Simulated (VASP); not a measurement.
**A VASP study of FeGe (PBE + U): structure first, properties next**

How well does PBE + U reproduce what experiment finds for FeGe? The cell is relaxed first, and properties follow on it. The steps: full relaxation (PBE + U), second relaxation and single point with fields (PBE + U). The start is a cell from a database of measured crystal structures.

Main program and level: VASP 6.6.1; PBE, DFT+U (Fe d 5 eV), spin-polarised from a ferromagnetic start; plane waves and PAW (Fe, Ge_d).

**What experiment says.**

“Chiral magnetic excitations in FeGe films” (2016, arxiv:1608.03582) quotes from earlier work for FeGe, cubic B20 (bulk, quoted from earlier work, 290 K): lattice constant a (bulk cubic lattice constant) 4.701 Å [Literature value cited for bulk FeGe].

The database entry behind the starting cell differs from later determinations by our own check (about 0.2 % short), so it need not match the best structure at ambient conditions.

## 1. Set-up

Before any relaxation, the start is as follows. The structure is cubic, space group P2_13 (No. 198). Conventional cell: a = 4.689 Å, b = 4.689 Å, c = 4.689 Å, α = 90.00°, β = 90.00°, γ = 90.00°. Nearest to Fe lie 7 Ge at 2.38 to 2.64 Å. Ge has 7 Fe at 2.38 to 2.64 Å nearest. Farther neighbours are not listed.

Coordinates:

```xyz
8
Lattice="4.6890 0.0000 0.0000 0.0000 4.6890 0.0000 0.0000 0.0000 4.6890" Properties=species:S:1:pos:R:3 pbc="T T T"
Fe    0.6330    0.6330    0.6330
Fe    1.7115    4.0560    2.9775
Fe    2.9775    1.7115    4.0560
Fe    4.0560    2.9775    1.7115
Ge    3.9481    3.9481    3.9481
Ge    3.0854    0.7409    1.6036
Ge    1.6036    3.0854    0.7409
Ge    0.7409    1.6036    3.0854
```

## 2. Full relaxation (PBE + U)

The start need not lie at this functional's minimum. ISIF = 3 frees volume, shape and positions, and EDIFFG sets the threshold on forces and stress at which the search stops. PBE, the usual starting point, adds the gradient of the density. A Hubbard U penalises fractional filling of the localised shell, which semilocal functionals favour.

The input, INCAR:

```
SYSTEM = FeGe
PREC = Accurate
ENCUT = 410
EDIFF = 1E-06
NELM = 100
ISMEAR = 0
SIGMA = 0.05
LREAL = .FALSE.
ALGO = Normal
GGA = PE
NBANDS = 65
ISPIN = 2
MAGMOM = 3 3 3 3 0 0 0 0
LDAU = .TRUE.
LDAUTYPE = 2
LDAUL = 2 -1
LDAUU = 5 0
LDAUJ = 0 0
LDAUPRINT = 1
LASPH = .TRUE.
LMAXMIX = 4
LORBIT = 11
LWAVE = .FALSE.
LCHARG = .FALSE.
KPAR = 4
IBRION = 2
NSW = 60
ISIF = 3
EDIFFG = -0.01
```

The input, POSCAR:

```
FeGe
1.0
    4.6890000000      0.0000000000      0.0000000000
    0.0000000000      4.6890000000      0.0000000000
    0.0000000000      0.0000000000      4.6890000000
Fe Ge
4 4
Direct
    0.1350000000      0.1350000000      0.1350000000
    0.3650000000      0.8650000000      0.6350000000
    0.6350000000      0.3650000000      0.8650000000
    0.8650000000      0.6350000000      0.3650000000
    0.8420000000      0.8420000000      0.8420000000
    0.6580000000      0.1580000000      0.3420000000
    0.3420000000      0.6580000000      0.1580000000
    0.1580000000      0.3420000000      0.6580000000
```

The input, KPOINTS:

```
Automatic mesh
0
Gamma
5 5 5
0 0 0
```

Potentials, in the order of the species: Fe and Ge_d (PBE family, release 64).

On the command line:

```sh
mpirun -np 4 vasp_std
```

The log of the run:

```text
[banner, memory and clock lines left out]
running    4 mpi-ranks, on    1 nodes
 distrk:  each k-point on    1 cores,    4 groups
 distr:  one band on    1 cores,    1 groups

 POSCAR found type information on POSCAR FeGe
 POSCAR found :  2 types and       8 ions
 LDA part: xc-table for (Slater+PW92), standard interpolation
 POSCAR, INCAR and KPOINTS ok, starting setup
 FFT: planning ... GRIDC
 FFT: planning ... GRID_SOFT
 FFT: planning ... GRID
 WAVECAR not read
 entering main loop
       N       E                     dE             d eps       ncg     rms          rms(c)
DAV:   1     0.906512814569E+03    0.90651E+03   -0.29556E+04  3549   0.317E+03
DAV:   2     0.151705690409E+03   -0.75481E+03   -0.69656E+03  2860   0.762E+02
DAV:   3    -0.246016153575E+02   -0.17631E+03   -0.16529E+03  2908   0.217E+02
DAV:   4    -0.379288810932E+02   -0.13327E+02   -0.13153E+02  3211   0.711E+01
DAV:   5    -0.381971577067E+02   -0.26828E+00   -0.26799E+00  3194   0.117E+01    0.282E+01
DAV:   6    -0.378821154012E+02    0.31504E+00   -0.38213E+01  3510   0.647E+01    0.255E+01
DAV:   7    -0.344967585111E+02    0.33854E+01   -0.12238E+01  3139   0.406E+01    0.110E+01
DAV:   8    -0.347846389224E+02   -0.28788E+00   -0.12447E+00  3582   0.570E+00    0.455E+00
DAV:   9    -0.349971477127E+02   -0.21251E+00   -0.40702E-01  4042   0.399E+00    0.165E+00
DAV:  10    -0.351539255680E+02   -0.15678E+00   -0.17845E-01  3521   0.279E+00    0.101E+00
DAV:  11    -0.352244439644E+02   -0.70518E-01   -0.97816E-02  3725   0.173E+00    0.652E-01
DAV:  12    -0.352433045730E+02   -0.18861E-01   -0.26902E-02  3345   0.736E-01    0.354E-01
DAV:  13    -0.352517729598E+02   -0.84684E-02   -0.11410E-02  3820   0.639E-01    0.166E-01
DAV:  14    -0.352525462857E+02   -0.77333E-03   -0.58774E-03  3054   0.469E-01    0.967E-02
DAV:  15    -0.352526470822E+02   -0.10080E-03   -0.11123E-04  2839   0.711E-02    0.531E-02
DAV:  16    -0.352526940316E+02   -0.46949E-04   -0.53998E-05  3581   0.456E-02    0.187E-02
DAV:  17    -0.352527132060E+02   -0.19174E-04   -0.31379E-05  3262   0.315E-02    0.940E-03
DAV:  18    -0.352527184847E+02   -0.52787E-05   -0.11373E-05  2454   0.187E-02    0.696E-03
DAV:  19    -0.352527222487E+02   -0.37641E-05   -0.31067E-06  2185   0.114E-02    0.340E-03
DAV:  20    -0.352527234289E+02   -0.11802E-05   -0.22947E-06  2026   0.691E-03    0.255E-03
DAV:  21    -0.352527235620E+02   -0.13309E-06   -0.62487E-07  1730   0.373E-03
   1 F= -.35252724E+02 E0= -.35250982E+02  d E =-.352527E+02  mag=     9.5461
 curvature:   0.00 expect dE= 0.000E+00 dE for cont linesearch  0.000E+00
 trial: gam= 0.00000 g(F)=  0.432E-01 g(S)=  0.204E+01 ort = 0.000E+00 (trialstep = 0.100E+01)
 search vector abs. value=  0.208E+01
 bond charge predicted
       N       E                     dE             d eps       ncg     rms          rms(c)
DAV:   1    -0.657546609926E+02   -0.30502E+02   -0.52313E+02  3170   0.298E+02    0.414E+01
DAV:   2    -0.490115711684E+02    0.16743E+02   -0.98530E+01  3352   0.110E+02    0.325E+01
DAV:   3    -0.388805611560E+02    0.10131E+02   -0.26864E+01  3155   0.576E+01    0.165E+01
DAV:   4    -0.364423366355E+02    0.24382E+01   -0.65736E+00  3630   0.190E+01    0.574E+00
DAV:   5    -0.360534446603E+02    0.38889E+00   -0.93541E-01  3968   0.498E+00    0.327E+00
DAV:   6    -0.359996677683E+02    0.53777E-01   -0.23434E-01  3551   0.402E+00    0.188E+00
DAV:   7    -0.360257474702E+02   -0.26080E-01   -0.11231E-01  4059   0.202E+00    0.127E+00
DAV:   8    -0.360429317683E+02   -0.17184E-01   -0.38497E-02  3588   0.114E+00    0.690E-01
DAV:   9    -0.360681511673E+02   -0.25219E-01   -0.79552E-02  3968   0.160E+00    0.487E-01
DAV:  10    -0.360775332563E+02   -0.93821E-02   -0.20470E-02  3509   0.869E-01    0.362E-01
DAV:  11    -0.360862619771E+02   -0.87287E-02   -0.23469E-02  4147   0.737E-01    0.242E-01
DAV:  12    -0.360935959173E+02   -0.73339E-02   -0.42404E-02  4014   0.863E-01    0.140E-01
DAV:  13    -0.360958590895E+02   -0.22632E-02   -0.92246E-03  3162   0.367E-01    0.699E-02
DAV:  14    -0.360963419744E+02   -0.48288E-03   -0.14430E-03  3204   0.165E-01    0.433E-02
DAV:  15    -0.360965249071E+02   -0.18293E-03   -0.71829E-04  3947   0.112E-01    0.300E-02
DAV:  16    -0.360966099438E+02   -0.85037E-04   -0.34153E-04  3377   0.622E-02    0.190E-02
DAV:  17    -0.360966309797E+02   -0.21036E-04   -0.17878E-04  3592   0.517E-02    0.849E-03
DAV:  18    -0.360966392626E+02   -0.82829E-05   -0.30519E-05  2669   0.299E-02    0.425E-03
DAV:  19    -0.360966398193E+02   -0.55672E-06   -0.19243E-06  1779   0.717E-03
   2 F= -.36096640E+02 E0= -.36093109E+02  d E =-.843916E+00  mag=    11.6602
[... from here on, the cycles between the ionic steps are left out ...]
   3 F= -.36095463E+02 E0= -.36091565E+02  d E =-.842740E+00  mag=    11.8572
   4 F= -.36097842E+02 E0= -.36094357E+02  d E =-.845119E+00  mag=    11.7310
   5 F= -.36097715E+02 E0= -.36094202E+02  d E =-.844992E+00  mag=    11.7003
   6 F= -.36105328E+02 E0= -.36101865E+02  d E =-.761257E-02  mag=    11.7001
   7 F= -.36113456E+02 E0= -.36109855E+02  d E =-.157403E-01  mag=    11.7024
   8 F= -.36114400E+02 E0= -.36110638E+02  d E =-.166843E-01  mag=    11.7099
   9 F= -.36115388E+02 E0= -.36111095E+02  d E =-.988694E-03  mag=    11.7942
  10 F= -.36116237E+02 E0= -.36111681E+02  d E =-.183766E-02  mag=    11.9388
  11 F= -.36116464E+02 E0= -.36111600E+02  d E =-.206469E-02  mag=    12.1710
  12 F= -.36116756E+02 E0= -.36112231E+02  d E =-.235629E-02  mag=    12.0580
  13 F= -.36116717E+02 E0= -.36112065E+02  d E =-.231723E-02  mag=    12.1169
  14 F= -.36116798E+02 E0= -.36112218E+02  d E =-.239847E-02  mag=    12.0896
  15 F= -.36116795E+02 E0= -.36112201E+02  d E =-.239499E-02  mag=    12.0990
  16 F= -.36116731E+02 E0= -.36112117E+02  d E =-.233154E-02  mag=    12.1071
  17 F= -.36116981E+02 E0= -.36112475E+02  d E =-.249287E-03  mag=    12.0481
  18 F= -.36117029E+02 E0= -.36112517E+02  d E =-.298205E-03  mag=    12.0666
  19 F= -.36117013E+02 E0= -.36112485E+02  d E =-.281532E-03  mag=    12.0751
  20 F= -.36117029E+02 E0= -.36112499E+02  d E =-.297361E-03  mag=    12.0719
  21 F= -.36117028E+02 E0= -.36112498E+02  d E =-.296652E-03  mag=    12.0725
 curvature:  -0.32 expect dE=-0.188E-04 dE for cont linesearch -0.334E-05
 ZBRENT: accuracy reached
 trial: gam=-0.01412 g(F)=  0.541E-04 g(S)=  0.401E-05 ort = 0.637E-04 (trialstep = 0.235E+01)
 search vector abs. value=  0.564E-04
 bond charge predicted
       N       E                     dE             d eps       ncg     rms          rms(c)
DAV:   1    -0.361173394692E+02   -0.31094E-03   -0.64845E-02  3546   0.131E+00    0.185E-01
DAV:   2    -0.361172626421E+02    0.76827E-04   -0.24373E-03  3303   0.505E-01    0.141E-01
DAV:   3    -0.361172076098E+02    0.55032E-04   -0.31583E-04  3349   0.211E-01    0.611E-02
DAV:   4    -0.361171838644E+02    0.23745E-04   -0.94016E-05  4023   0.581E-02    0.313E-02
DAV:   5    -0.361171732052E+02    0.10659E-04   -0.22526E-05  3232   0.363E-02    0.123E-02
DAV:   6    -0.361171731827E+02    0.22448E-07   -0.48588E-06  2543   0.174E-02
  22 F= -.36117173E+02 E0= -.36112647E+02  d E =-.145302E-03  mag=    12.0850
 trial-energy change:   -0.000145  1 .order   -0.000073   -0.000135   -0.000012
 step:   2.4009(harm=  2.5809)  dis= 0.00094  next Energy=   -36.117173 (dE=-0.145E-03)
 reached required accuracy - stopping structural energy minimisation
```

Run time: 5.9 min. Hardware: 4 MPI ranks of Intel Xeon Platinum 8488C (Sapphire Rapids), shared host; peak memory 1 GiB; 24 min of CPU time.

Lines that name or quote the potential files are left out of all logs, and their timing lines are given in words.

(Part 1 of 5 ends here.)

[Lines on the potential files, build, host, timing and source positions are cut from VASP's logs without a mark.]

[Logs are printed without paths, hosts, clocks, repeated set-up lines and the standing remarks that a program may print on its own settings, such as how far it seeks lower states.]

[Hosts, paths, dates, database ids (printed as entryN), source tags and the programs' standing remarks are cut or masked in the printed files.]

[A measured line is paired with the nearest computed mode of its activity, which favours agreement.]

[In band tables of VASP the shares of atoms and orbitals are scaled to a sum of 1 inside the atoms' spheres.]
